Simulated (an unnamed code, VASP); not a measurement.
# Ni3P (Nickelphosphide) in two plane-wave programs

One calculation is typed for both programs; each brings its own data sets. How far apart do they land? The cell is taken from a series of runs on this material, whose earlier steps may have relaxed, scaled, displaced or heated it; both programs get it as it stands.

Main program and level: unnamed code; plane waves, with VASP 6.6.1 beside it; PBE.

## Step 1: The structure

Symmetry: I-4, No. 82, tetragonal system. The conventional cell has a = 8.950 Å, b = 8.950 Å, c = 4.385 Å, α = 90.00°, β = 90.00°, γ = 90.00°. Ni has 2 P at 2.21 to 2.25 Å and 1 Ni at 2.46 Å nearest. Ni has 4 P at 2.27 to 2.34 Å and 2 Ni at 2.48 to 2.52 Å nearest. Nearest to Ni lie 3 P at 2.23 to 2.36 Å and 3 Ni at 2.51 to 2.53 Å. Nearest to P lie 9 Ni at 2.21 to 2.36 Å. Farther neighbours are not listed.

Coordinates:

```
Ni P
1.0
    -4.47495    4.47495    2.19250
     4.47495   -4.47495    2.19250
     4.47495    4.47495   -2.19250
Ni P
12 4
Direct
  0.36120 0.32630 0.19150
  0.67370 0.86520 0.03490
  0.13480 0.16970 0.80850
  0.83030 0.63880 0.96510
  0.00300 0.33710 0.39610
  0.66290 0.05900 0.66590
  0.94100 0.60690 0.60390
  0.39310 0.99700 0.33410
  0.97010 0.91770 0.38780
  0.08230 0.47010 0.05240
  0.52990 0.58230 0.61220
  0.41770 0.02990 0.94760
  0.52580 0.76690 0.33270
  0.23310 0.56580 0.75890
  0.43420 0.19310 0.66730
  0.80690 0.47420 0.24110
```

## Step 2: VASP: relaxation of cell and atoms, PBE

The relaxed volume is the usual yardstick between codes: in a stiff, nearly cubic crystal its relative difference is about their pressure difference at one cell divided by the bulk modulus.

Lines of VASP's logs that name or quote its potential files are left out.

The input, INCAR:

```
SYSTEM = Ni3P
PREC = Accurate
ENCUT = 600
EDIFF = 1E-07
NELM = 120
ISMEAR = 0
SIGMA = 0.1
LREAL = .FALSE.
ALGO = Normal
GGA = PE
NBANDS = 86
LASPH = .TRUE.
LORBIT = 11
LWAVE = .FALSE.
LCHARG = .FALSE.
ISIF = 3
IBRION = 2
NSW = 80
EDIFFG = -0.005
GGA_COMPAT = .FALSE.
NELMIN = 4
KPAR = 4
```

The input, POSCAR:

```
Ni3P
1.0
   -4.4749500000      4.4749500000      2.1925000000
    4.4749500000     -4.4749500000      2.1925000000
    4.4749500000      4.4749500000     -2.1925000000
Ni P
12 4
Direct
    0.3612000358      0.3262999810      0.1915000168
    0.6737000190      0.8652000358      0.0349000547
    0.1347999642      0.1697000190      0.8084999831
    0.8302999810      0.6387999642      0.9650999452
    0.0030000112      0.3370999453      0.3960999564
    0.6629000548      0.0590000112      0.6659000658
    0.9409999888      0.6069000547      0.6039000435
    0.3930999453      0.9969999888      0.3340999341
    0.9701000011      0.9176999743      0.3877999754
    0.0823000257      0.4701000011      0.0524000267
    0.5298999989      0.5823000257      0.6122000246
    0.4176999743      0.0298999989      0.9475999732
    0.5257999531      0.7668999654      0.3326999184
    0.2331000346      0.5657999530      0.7588999876
    0.4342000470      0.1931000346      0.6673000815
    0.8068999654      0.4742000469      0.2411000122
```

The input, KPOINTS:

```
Automatic mesh
0
Gamma
8 8 8
0 0 0
```

Potentials, in the order of the species: Ni and P (PBE family, release 64).

On the command line:

```bash
mpirun -np 4 vasp_std
```

Numbers of over 12 decimals in the logs are rounded to 6 here.

The log of the run:

```text
[banner, memory and clock lines left out]
running    4 mpi-ranks, on    1 nodes
 distrk:  each k-point on    1 cores,    4 groups
 distr:  one band on    1 cores,    1 groups

 POSCAR found type information on POSCAR NiP
 POSCAR found :  2 types and      16 ions
 LDA part: xc-table for (Slater+PW92), standard interpolation
 POSCAR, INCAR and KPOINTS ok, starting setup
 FFT: planning ... GRIDC
 FFT: planning ... GRID_SOFT
 FFT: planning ... GRID
 WAVECAR not read
 entering main loop
       N       E                     dE             d eps       ncg     rms          rms(c)
DAV:   1     0.130033461618E+04    0.13003E+04   -0.65744E+04 13416   0.245E+03
DAV:   2     0.666840641330E+02   -0.12337E+04   -0.11856E+04 13416   0.515E+02
DAV:   3    -0.966139130198E+02   -0.16330E+03   -0.15047E+03 13500   0.210E+02
DAV:   4    -0.106863018110E+03   -0.10249E+02   -0.99965E+01 15770   0.507E+01
DAV:   5    -0.107250060679E+03   -0.38704E+00   -0.38603E+00 15800   0.912E+00    0.385E+01
DAV:   6    -0.104125759429E+03    0.31243E+01   -0.17896E+02 15966   0.116E+02    0.315E+01
DAV:   7    -0.950274633225E+02    0.90983E+01   -0.49059E+01 14896   0.955E+01    0.174E+01
DAV:   8    -0.969015097431E+02   -0.18740E+01   -0.26997E+01 16606   0.856E+01    0.195E+01
DAV:   9    -0.951678050952E+02    0.17337E+01   -0.78110E+00 17484   0.472E+01    0.104E+01
DAV:  10    -0.945534209839E+02    0.61438E+00   -0.28266E+00 19810   0.272E+01    0.406E+00
DAV:  11    -0.943997779555E+02    0.15364E+00   -0.87055E-01 15498   0.950E+00    0.134E+00
DAV:  12    -0.944018901669E+02   -0.21122E-02   -0.14010E-01 16184   0.244E+00    0.863E-01
DAV:  13    -0.944018508834E+02    0.39283E-04   -0.54131E-03 17546   0.451E-01    0.721E-01
DAV:  14    -0.944015337360E+02    0.31715E-03   -0.67828E-03 17146   0.961E-01    0.292E-01
DAV:  15    -0.944011450093E+02    0.38873E-03   -0.17500E-03 14990   0.549E-01    0.734E-02
DAV:  16    -0.944011786149E+02   -0.33606E-04   -0.30099E-04 16234   0.120E-01    0.619E-02
DAV:  17    -0.944011362587E+02    0.42356E-04   -0.20169E-04 14740   0.129E-01    0.230E-02
DAV:  18    -0.944011386364E+02   -0.23777E-05   -0.22058E-05 17994   0.202E-02    0.151E-02
DAV:  19    -0.944011372148E+02    0.14216E-05   -0.58234E-06 14842   0.223E-02    0.613E-03
DAV:  20    -0.944011379227E+02   -0.70791E-06   -0.85315E-07 14344   0.941E-03    0.356E-03
DAV:  21    -0.944011380255E+02   -0.10280E-06   -0.64375E-08  7986   0.246E-03    0.167E-03
DAV:  22    -0.944011380362E+02   -0.10663E-07   -0.46538E-08  7896   0.128E-03
   1 F= -.94401138E+02 E0= -.94378824E+02  d E =-.944011E+02
[... from here on, the cycles between the ionic steps are left out ...]
   2 F= -.94438700E+02 E0= -.94416190E+02  d E =-.375615E-01
  10 F= -.94452300E+02 E0= -.94430337E+02  d E =-.161631E-03
  11 F= -.94452299E+02 E0= -.94430337E+02  d E =-.161546E-03
  12 F= -.94452413E+02 E0= -.94430420E+02  d E =-.113200E-03
  13 F= -.94452409E+02 E0= -.94430374E+02  d E =-.109990E-03
  14 F= -.94452431E+02 E0= -.94430416E+02  d E =-.131407E-03
  15 F= -.94452477E+02 E0= -.94430480E+02  d E =-.456284E-04
  16 F= -.94452516E+02 E0= -.94430569E+02  d E =-.854744E-04
  17 F= -.94452542E+02 E0= -.94430630E+02  d E =-.255966E-04
 trial-energy change:   -0.000026  1 .order   -0.000024   -0.000041   -0.000006
 step:   1.1701(harm=  1.2194)  dis= 0.00048  next Energy=   -94.452542 (dE=-0.260E-04)
 bond charge predicted
       N       E                     dE             d eps       ncg     rms          rms(c)
DAV:   1    -0.944525448570E+02   -0.28285E-05   -0.23466E-04 15140   0.716E-02    0.159E-02
DAV:   2    -0.944525446393E+02    0.21773E-06   -0.39861E-05 15356   0.533E-02    0.102E-02
DAV:   3    -0.944525425878E+02    0.20515E-05   -0.96323E-06 15260   0.337E-02    0.769E-03
DAV:   4    -0.944525424465E+02    0.14130E-06   -0.26154E-06 14992   0.245E-02    0.302E-03
DAV:   5    -0.944525425003E+02   -0.53802E-07   -0.28081E-07  8826   0.526E-03
  18 F= -.94452543E+02 E0= -.94430634E+02  d E =-.261339E-04
 curvature:  -1.18 expect dE=-0.200E-04 dE for cont linesearch -0.502E-06
 trial: gam= 0.18706 g(F)=  0.125E-04 g(S)=  0.443E-05 ort = 0.594E-05 (trialstep = 0.107E+01)
 search vector abs. value=  0.220E-04
 reached required accuracy - stopping structural energy minimisation
```

Parts of OUTCAR (step 2):

```text
ion  position               nearest neighbor table
   1  0.361  0.326  0.192-  13 2.21  16 2.25   3 2.46   9 2.51   9 2.53   8 2.64  12 2.71  11 2.72
                             4 2.79   2 2.79   4 2.81   2 2.81  10 2.82   5 2.93
   2  0.674  0.865  0.035-  14 2.21  13 2.25   4 2.46  10 2.51  10 2.53   5 2.64   9 2.71  12 2.72
                             3 2.79   1 2.79   3 2.81   1 2.81  11 2.82   6 2.93
   3  0.135  0.170  0.808-  15 2.21  14 2.25   1 2.46  11 2.51  11 2.53   6 2.64  10 2.71   9 2.72
                             2 2.79   4 2.79   2 2.81   4 2.81  12 2.82   7 2.93
   4  0.830  0.639  0.965-  16 2.21  15 2.25   2 2.46  12 2.51  12 2.53   7 2.64  11 2.71  10 2.72
                             1 2.79   3 2.79   1 2.81   3 2.81   9 2.82   8 2.93
   5  0.003  0.337  0.396-  13 2.27  14 2.31  16 2.34  13 2.34   7 2.48  10 2.52  11 2.56   6 2.62
                             8 2.62   9 2.63   2 2.64   1 2.93   8 3.00   6 3.00
   6  0.663  0.059  0.666-  14 2.27  15 2.31  13 2.34  14 2.34   8 2.48  11 2.52  12 2.56   5 2.62
                             7 2.62  10 2.63   3 2.64   2 2.93   5 3.00   7 3.00
   7  0.941  0.607  0.604-  15 2.27  16 2.31  14 2.34  15 2.34   5 2.48  12 2.52   9 2.56   6 2.62
                             8 2.62  11 2.63   4 2.64   3 2.93   8 3.00   6 3.00
   8  0.393  0.997  0.334-  16 2.27  13 2.31  15 2.34  16 2.34   6 2.48   9 2.52  10 2.56   7 2.62
                             5 2.62  12 2.63   1 2.64   4 2.93   5 3.00   7 3.00
   9  0.970  0.918  0.388-  13 2.23  16 2.24  15 2.36   1 2.51   8 2.52   1 2.53   7 2.56   5 2.63
                            11 2.70  11 2.70   2 2.71   3 2.72   4 2.82
  10  0.082  0.470  0.052-  14 2.23  13 2.24  16 2.36   2 2.51   5 2.52   2 2.53   8 2.56   6 2.63
                            12 2.70  12 2.70   3 2.71   4 2.72   1 2.82
  11  0.530  0.582  0.612-  15 2.23  14 2.24  13 2.36   3 2.51   6 2.52   3 2.53   5 2.56   7 2.63
                             9 2.70   9 2.70   4 2.71   1 2.72   2 2.82
  12  0.418  0.030  0.948-  16 2.23  15 2.24  14 2.36   4 2.51   7 2.52   4 2.53   6 2.56   8 2.63
                            10 2.70  10 2.70   1 2.71   2 2.72   3 2.82
  13  0.526  0.767  0.333-   1 2.21   9 2.23  10 2.24   2 2.25   5 2.27   8 2.31   6 2.34   5 2.34
                            11 2.36
  14  0.233  0.566  0.759-   2 2.21  10 2.23  11 2.24   3 2.25   6 2.27   5 2.31   7 2.34   6 2.34
                            12 2.36
  15  0.434  0.193  0.667-   3 2.21  11 2.23  12 2.24   4 2.25   7 2.27   6 2.31   8 2.34   7 2.34
                             9 2.36
  16  0.807  0.474  0.241-   4 2.21  12 2.23   9 2.24   1 2.25   8 2.27   7 2.31   5 2.34   8 2.34
                            10 2.36

  LATTYP: Found a body centered tetragonal cell.
 ALAT       =     8.9499000000
 C/A-ratio  =     0.4899496084

 Subroutine GETGRP returns: Found  4 space group operations
 (whereof  4 operations were pure point group operations)

The static configuration has the point symmetry S_4 .

 Found     78 irreducible k-points:

   k-points           NKPTS =     78   k-points in BZ     NKDIM =     78   number of bands    NBANDS=     86

   dimension x,y,z NGX =    54 NGY =   54 NGZ =   54
   dimension x,y,z NGXF=   108 NGYF=  108 NGZF=  108

   ENCUT  =  600.0 eV  44.10 Ry    6.64 a.u.  13.38 13.38 13.38*2*pi/ulx,y,z

   NELECT =     140.0000    total number of electrons

 k-points in reciprocal lattice and weights: Automatic mesh
   0.00000000  0.00000000  0.00000000       0.002
   0.12500000 -0.00000000  0.00000000       0.016
   0.25000000 -0.00000000  0.00000000       0.016
   0.37500000 -0.00000000  0.00000000       0.016
   0.50000000 -0.00000000  0.00000000       0.008
   0.12500000  0.12500000  0.00000000       0.016
   0.25000000  0.12500000  0.00000000       0.016
  -0.12500000 -0.25000000 -0.00000000       0.016
   0.37500000  0.12500000  0.00000000       0.016
[...]
-0.37500000 -0.37500000  0.37500000       0.004
   0.50000000  0.50000000  0.50000000       0.002

 average (electrostatic) potential at core
       1 -80.7313       2 -80.7313       3 -80.7313       4 -80.7313       5 -81.1541
       6 -81.1541       7 -81.1541       8 -81.1541       9 -80.9394      10 -80.9394
      11 -80.9394      12 -80.9394      13 -79.1044      14 -79.1044      15 -79.1044
      16 -79.1044

 E-fermi :  10.5132

 k-point     1 :       0.0000    0.0000    0.0000
  band No.  band energies     occupation
    ...
     63       9.7924      2.00000
     64       9.9638      2.00000
     65      10.0000      2.00000
     66      10.0000      2.00000
     67      10.0605      2.00000
     68      10.5707      0.41644
     69      10.5754      0.37972
     70      10.5754      0.37972
     71      11.0074      0.00000
     72      11.0074      0.00000
    ...

 k-point     2 :       0.1250   -0.0000    0.0000
  band No.  band energies     occupation
    ...
     66       9.9934      2.00000
     67      10.1071      2.00000
     68      10.3392      1.98617
     69      10.4845      1.31536
     70      10.5386      0.72040
     71      10.6320      0.09320
     72      10.8533      0.00000
     73      11.0806      0.00000
     74      11.6508      0.00000
     75      12.0188      0.00000
    ...

 k-point     3 :       0.2500   -0.0000    0.0000
  band No.  band energies     occupation
    ...
     67      10.0067      2.00000
     68      10.1805      2.00000
     69      10.2377      1.99990
     70      10.3304      1.99027
     71      10.5372      0.73437
     72      10.7386      0.00144
     73      11.0976      0.00000
     74      11.9353      0.00000
     75      12.2242      0.00000
     76      12.4895      0.00000
    ...

  Total        0.0270835      0.0270835      0.0008770     -0.0000002      0.0000000      0.0000000
  in kB        0.2468626      0.2468626      0.0079940     -0.0000021      0.0000000      0.0000000
  external PRESSURE =       0.1672397 kB  Pullay stress =       0.0000000 kB

  energy-cutoff  :      600.00
  volume of cell :      175.78
      direct lattice vectors                 reciprocal lattice vectors
    -4.479629102  4.479628927  2.189861527    -0.000000002  0.111616386  0.228324939
     4.479629102 -4.479628927  2.189861527     0.111616386  0.000000002  0.228324939
     4.479628927  4.479629102 -2.189861527     0.111616384  0.111616388  0.000000000

 POSITION                                       TOTAL-FORCE (eV/Angst)
 -----------------------------------------------------------------------------------
      0.68884      1.00464      1.06009         0.003193      0.002294     -0.001737
      1.00464     -0.68884      3.31963         0.002294     -0.003193      0.001737
      3.79078      3.47499     -1.12977        -0.003193     -0.002294     -0.001737
      3.47499      5.16847      1.12977        -0.002294      0.003193      0.001737
      3.27501      0.29157     -0.10453        -0.001659      0.004457     -0.001156
      0.29157      5.68425      0.10453         0.004457      0.001659      0.001156
      1.20462      4.18806      2.08533         0.001659     -0.004457     -0.001156
      4.18806     -1.20462      2.29439        -0.004457     -0.001659      0.001156
      1.50597      1.97620      3.30343         0.000571     -0.000190     -0.000513
      1.97620     -1.50597      1.07630        -0.000190     -0.000571      0.000513
      2.97366      2.50343      1.11356        -0.000571      0.000190     -0.000513
      2.50343      5.98560     -1.11356         0.000190      0.000571      0.000513
      2.55690      0.43447      2.10402         0.000827      0.004197     -0.001824
      4.91410      1.92273      0.08585         0.004197     -0.000827      0.001824
      1.92273      4.04516     -0.08585        -0.000827     -0.004197     -0.001824
     -0.43447      2.55690      2.27571        -0.004197      0.000827      0.001824
 -----------------------------------------------------------------------------------
    total drift:                                0.000005      0.000006      0.000001

  FREE ENERGIE OF THE ION-ELECTRON SYSTEM (eV)
  ---------------------------------------------------
  free  energy   TOTEN  =       -94.4525425003 eV

  energy  without entropy=      -94.4087259033  energy(sigma->0) =      -94.43063420

 reached required accuracy - stopping structural energy minimisation

 total charge
# of ion       s       p       d       tot
------------------------------------------
    1        0.431   0.486   8.432   9.349
    2        0.431   0.486   8.432   9.349
    3        0.431   0.486   8.432   9.349
    4        0.431   0.486   8.432   9.349
    5        0.439   0.559   8.479   9.478
    6        0.439   0.559   8.479   9.478
    7        0.439   0.559   8.479   9.478
    8        0.439   0.559   8.479   9.478
    9        0.447   0.558   8.465   9.470
   10        0.447   0.558   8.465   9.470
   11        0.447   0.558   8.465   9.470
   12        0.447   0.558   8.465   9.470
   13        0.992   1.457   0.000   2.448
   14        0.992   1.457   0.000   2.448
   15        0.992   1.457   0.000   2.448
   16        0.992   1.457   0.000   2.448
--------------------------------------------------
tot          9.235  12.238 101.506 122.979

[... 3 further parts left out ...]
```

CONTCAR:

```
Ni3P
   1.00000000000000
    -4.4796291016622840    4.4796289271430245    2.1898615271069426
     4.4796291016622840   -4.4796289271430245    2.1898615271069426
     4.4796289271430245    4.4796291016622840   -2.1898615271069426
  Ni              P
    12     4
Direct
     0.3541792926130605    0.3189318171346232    0.1890201229937213
     0.6810681828653765    0.8700883058590978    0.0352474753784354
     0.1299116941409020    0.1651591696193321    0.8109798769062769
     0.8348408303806679    0.6458207073869394    0.9647525245215700
     0.0086768346712569    0.3416777552012199    0.3980880280942980
     0.6583222448987749    0.0564102729930726    0.6669990793700350
     0.9435897270069273    0.6105888064769571    0.6019119718057003
     0.3894111935230428    0.9913231653287430    0.3330009205299700
     0.9748308890144159    0.9223454750905777    0.3886670484601564
     0.0776545249094222    0.4663215733695785    0.0524854138238364
     0.5336784266304215    0.5861638405542596    0.6113329515398438
     0.4138361594457404    0.0251691109855840    0.9475145860761620
     0.5288938007890842    0.7657915789696678    0.3338865061998779
     0.2342084210303322    0.5680949272302102    0.7631022217194219
     0.4319050727697899    0.1950072944892117    0.6661134937001275
     0.8049927055107883    0.4711061992109158    0.2368977780805817
```

The run keeps the 4 symmetry operations of its start, so it cannot find a distortion of lower symmetry.

[end of part 1 of 2]

[Lines on the potential files, build, host, timing and source positions are cut from VASP's logs without a mark.]

[Logs are printed without paths, hosts, clocks, repeated set-up lines and the standing remarks that a program may print on its own settings, such as how far it seeks lower states.]

[Hosts, paths, dates, database ids (printed as entryN), source tags and the programs' standing remarks are cut or masked in the printed files.]

[VASP runs that did not converge can be left out without a line of their own.]
